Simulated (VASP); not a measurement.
# CdSe in VASP: a series of runs

The runs below take CdSe through single point, relaxation of cell and atoms, with PBEsol, PBE+D3(BJ).

Everything below comes from runs of VASP 6.6.1. Logs are shortened: lines on timing, memory, paths and dates and some standing lists are left out, and cuts for length are marked.

## (1) The cell of the first run

It takes space group Cmc2_1 (No. 36, orthorhombic). Conventional cell: a = 4.323 Å, b = 7.451 Å, c = 7.022 Å, α = 90.00°, β = 90.00°, γ = 90.00°. Cd (site symmetry m) has 4 Se at 2.64 Å within 3.5 Å. Se (site symmetry m) has 4 Cd at 2.64 Å within 3.5 Å.

## (2) Single point, PBEsol (strain xx of +0.005, then relaxed in part)

Contents of INCAR:

```
SYSTEM = CdSe
  PREC = Accurate
  ENCUT = 520
  EDIFF = 1E-6
  ISMEAR = 0
  SIGMA = 0.01
  LREAL = .False.
  LASPH = .True.
  NELM = 80
  ALGO = Normal
  ISIF = 2
  LWAVE = .False.
  LCHARG = .True.
  GGA = PS
  LELF = .True.
  LVHAR = .True.
  NBANDS = 26
```

Contents of KPOINTS:

```
Automatic mesh
0
Gamma
  9 9 4
  0 0 0
```

Contents of POSCAR:

```
CdSe
1.0
    4.3233592119      0.0000000000      0.0000000000
   -2.1616796059      3.7255113504      0.0000000000
    0.0000000000      0.0000000000      7.0216667213
Cd Se
2 2
Direct
    0.3335072883      0.6670145766      0.0043819121
    0.6664927117      0.3329854234      0.5043819121
    0.3324479197      0.6648958395      0.3806180879
    0.6675520803      0.3351041605      0.8806180879
```

Potentials or basis: VASP PAW PBE potentials, release 64 (Cd, Se).

Launch:

```
cat potpaw_PBE.64/Cd/POTCAR potpaw_PBE.64/Se/POTCAR > POTCAR
mpirun -np 1 vasp_std > vasp.out
```

OUTCAR:

```text
SYSTEM = CdSe
   PREC = Accurate
   ENCUT = 520
   EDIFF = 1E-6
   ISMEAR = 0
   LREAL = .False.
   LASPH = .True.
   NELM = 80
   ISIF = 2
   GGA = PS

 ion  position               nearest neighbor table
   1  0.334  0.667  0.004-   4 2.64   4 2.64   4 2.64   3 2.64
   2  0.666  0.333  0.504-   3 2.64   3 2.64   3 2.64   4 2.64
   3  0.332  0.665  0.381-   2 2.64   2 2.64   2 2.64   1 2.64
   4  0.668  0.335  0.881-   1 2.64   1 2.64   1 2.64   2 2.64

  Warning from LATTYP: Monoclinic adjustment (A1->A3, A2->A1, A3->A2)!
  LATTYP: Found a base centered orthorhombic cell.
 ALAT       =     4.3233592119
 B/A-ratio  =     1.7234336394
 C/A-ratio  =     1.6241229047

  Lattice vectors:

 A1 = (   2.1616796059,  -3.7255113504,   0.0000000000)
 A2 = (   2.1616796060,   3.7255113504,   0.0000000000)
 A3 = (   0.0000000000,   0.0000000000,   7.0216667213)

Analysis of symmetry for initial positions (statically):
=====================================================================
 Subroutine PRICEL returns:
 Original cell was already a primitive cell.

 Routine SETGRP: Setting up the symmetry group for a
 base centered orthorhombic supercell.

 Subroutine GETGRP returns: Found  4 space group operations
 (whereof  2 operations were pure point group operations)
 out of a pool of  8 trial point group operations.

The static configuration has the point symmetry C_1h.
 The point group associated with its full space group is C_2v.

Analysis of symmetry for dynamics (positions and initial velocities):
=====================================================================
 Subroutine PRICEL returns:
 Original cell was already a primitive cell.

 Routine SETGRP: Setting up the symmetry group for a
 base centered orthorhombic supercell.

 Subroutine GETGRP returns: Found  4 space group operations
 (whereof  2 operations were pure point group operations)
 out of a pool of  8 trial point group operations.

The dynamic configuration has the point symmetry C_1h.
 The point group associated with its full space group is C_2v.

 Subroutine INISYM returns: Found  4 space group operations
 (whereof  2 operations are pure point group operations),
 and found     1 'primitive' translations

----------------------------------------------------------------------------------------

                                     Primitive cell

  volume of cell :     113.0960

  direct lattice vectors                    reciprocal lattice vectors
[... 91 lines left out ...]
   EDIFF  = 0.1E-05   stopping-criterion for ELM
   LREAL  =      F    real-space projection
   EDIFFG = 0.1E-04   stopping-criterion for IOM
   NSW    =      0    number of steps for IOM
   IBRION =     -1    ionic relax: 0-MD 1-quasi-New 2-CG
   NFREE  =      0    steps in history (QN), initial steepest desc. (CG)
   ISIF   =      2    stress and relaxation
   ISYM   =      2    0-nonsym 1-usesym 2-fastsym
   POTIM  = 0.5000    time-step for ionic-motion
   TEBEG  =    0.0;   TEEND  =   0.0 temperature during run
   PSTRESS=    0.0 pullay stress
   NELECT =      36.0000    total number of electrons
   NUPDOWN=      -1.0000    fix difference up-down
   EMIN   =  10.00;   EMAX   =-10.00  energy-range for DOS
   EFERMI =   0.00;   METHOD = LEGACY
   ISMEAR =     0;   SIGMA  =   0.01  broadening in eV -4-tet -1-fermi 0-gaus
   EFERMI_NEDOS =   21; number of points for ismear=-14 and -15
   IALGO  =     38    algorithm
   IMIX   =      4    mixing-type and parameters
     AMIX     =   0.40;   BMIX     =  1.00
     AMIX_MAG =   1.60;   BMIX_MAG =  1.00
  volume/ion in A,a.u.               =      28.27       190.80
  Fermi-wavevector in a.u.,A,eV,Ry     =   1.117789  2.112315 16.999832  1.249452
  Thomas-Fermi vector in A             =   2.254415
   LORBIT       =      0    0 simple, 1 ext, 2 COOP (PROOUT), +10 PAW based schemes
   GGA     = PS    functional components
   LHFCALC =     F    Hartree Fock is set to
   AEXX    =    0.0000 exact exchange contribution
   IVDW    =     0    specifies the selected vdW correction
   LEPSILON=     F    determine dielectric tensor
   LRPA    =     F    only Hartree local field effects (RPA)
 non-spin polarized calculation
 Gauss-broadening in eV      SIGMA  =   0.01
  energy-cutoff  :      520.00
  volume of cell :      113.10
 maximum number of plane-waves:      3066
   NGX = 17   NGY = 17   NGZ = 27

 number of electron      35.9999991 magnetization

 Free energy of the ion-electron system (eV)
  ---------------------------------------------------
  ext. energy  EPLUGINS =         0.00000000
  ---------------------------------------------------
  free energy    TOTEN  =       -12.35205754 eV

  energy without entropy =      -12.35205754  energy(sigma->0) =      -12.35205754

 E-fermi :   0.8886     XC(G=0):  -9.0677

 val. band max:        0.7815009529   @ k =   0.0000   0.0000   0.0000
 cond. band min:       1.3066492133   @ k =   0.0000   0.0000   0.0000
 fundamental gap:      0.5251482605
 Fermi energy:         0.8886315325

 k-point     1 :       0.0000    0.0000    0.0000
  band No.  band energies     occupation
      1     -11.8262      2.00000
      2     -11.4441      2.00000
      3      -7.1124      2.00000
      4      -7.1076      2.00000
      5      -7.1062      2.00000
      6      -7.0405      2.00000
[... 685 lines left out ...]
     25       8.6173      0.00000
     26      10.0535      0.00000

 [... further k-points ...]

------------------------ aborting loop because EDIFF is reached ----------------------------------------

  FORCE on cell =-STRESS in cart. coord.  units (eV):
  Direction    XX          YY          ZZ          XY          YZ          ZX
  --------------------------------------------------------------------------------------
  -------------------------------------------------------------------------------------
  Total       -0.0239672      0.0766637      0.1025149      0.0000000      0.0000000      0.0000000
  in kB       -0.3395317      1.0860582      1.4522788      0.0000000      0.0000000      0.0000000
  external PRESSURE =       0.7329351 kB  Pullay stress =       0.0000000 kB

 VOLUME and BASIS-vectors are now :
 -----------------------------------------------------------------------------
  energy-cutoff  :      520.00
  volume of cell :      113.10
      direct lattice vectors                 reciprocal lattice vectors
     4.323359212  0.000000000  0.000000000     0.231301622  0.134209764  0.000000000
    -2.161679606  3.725511350  0.000000000     0.000000000  0.268419528  0.000000000
     0.000000000  0.000000000  7.021666721     0.000000000  0.000000000  0.142416329

 POSITION                                       TOTAL-FORCE (eV/Angst)
 -----------------------------------------------------------------------------------
      0.00000      2.48497      0.03077        -0.000000     -0.000330      0.000728
      2.16168      1.24054      3.54160         0.000000      0.000330      0.000728
     -0.00000      2.47708      2.67257        -0.000000     -0.000305     -0.000728
      2.16168      1.24843      6.18341         0.000000      0.000305     -0.000728
 -----------------------------------------------------------------------------------
    total drift:                               -0.000000     -0.000000      0.000104

  FREE ENERGIE OF THE ION-ELECTRON SYSTEM (eV)
  ---------------------------------------------------
  free  energy   TOTEN  =       -12.3520575369 eV

  energy  without entropy=      -12.3520575369  energy(sigma->0) =      -12.35205754
```

stdout:

```text
POSCAR found type information on POSCAR CdSe
 POSCAR found :  2 types and       4 ions
 scaLAPACK will be used
 -----------------------------------------------------------------------------
|                                                                             |
|                                                                             |
|     You enforced a specific xc type in the INCAR file but a different       |
|     I HOPE YOU KNOW WHAT YOU ARE DOING!                                     |
|                                                                             |
 -----------------------------------------------------------------------------

 LDA part: xc-table for (Slater+PW92), standard interpolation
 POSCAR, INCAR and KPOINTS ok, starting setup
 FFT: planning ... GRIDC
 FFT: planning ... GRID_SOFT
 FFT: planning ... GRID
 WAVECAR not read
 entering main loop
```

It took 3.2 min on 1 thread of Intel Xeon Platinum 8488C (Sapphire Rapids), shared host; peak memory 0.35 GiB.

Results:

* Free energy: -12.3521 eV
* Pressure: 0.1 GPa
* Band gap on the k mesh: 0.53 eV

Stress tensor (GPa, compression positive):
```
-0.03  0.00  0.00
 0.00  0.11  0.00
 0.00  0.00  0.15
```

Caveat: the cell differs from its parent crystal (strain xx of +0.005, then relaxed in part); semilocal functionals underestimate gaps, and a narrow one can read as zero; the PAW data sets were made with another functional, which shifts forces and pressure a little.

[end of part 1 of 2]
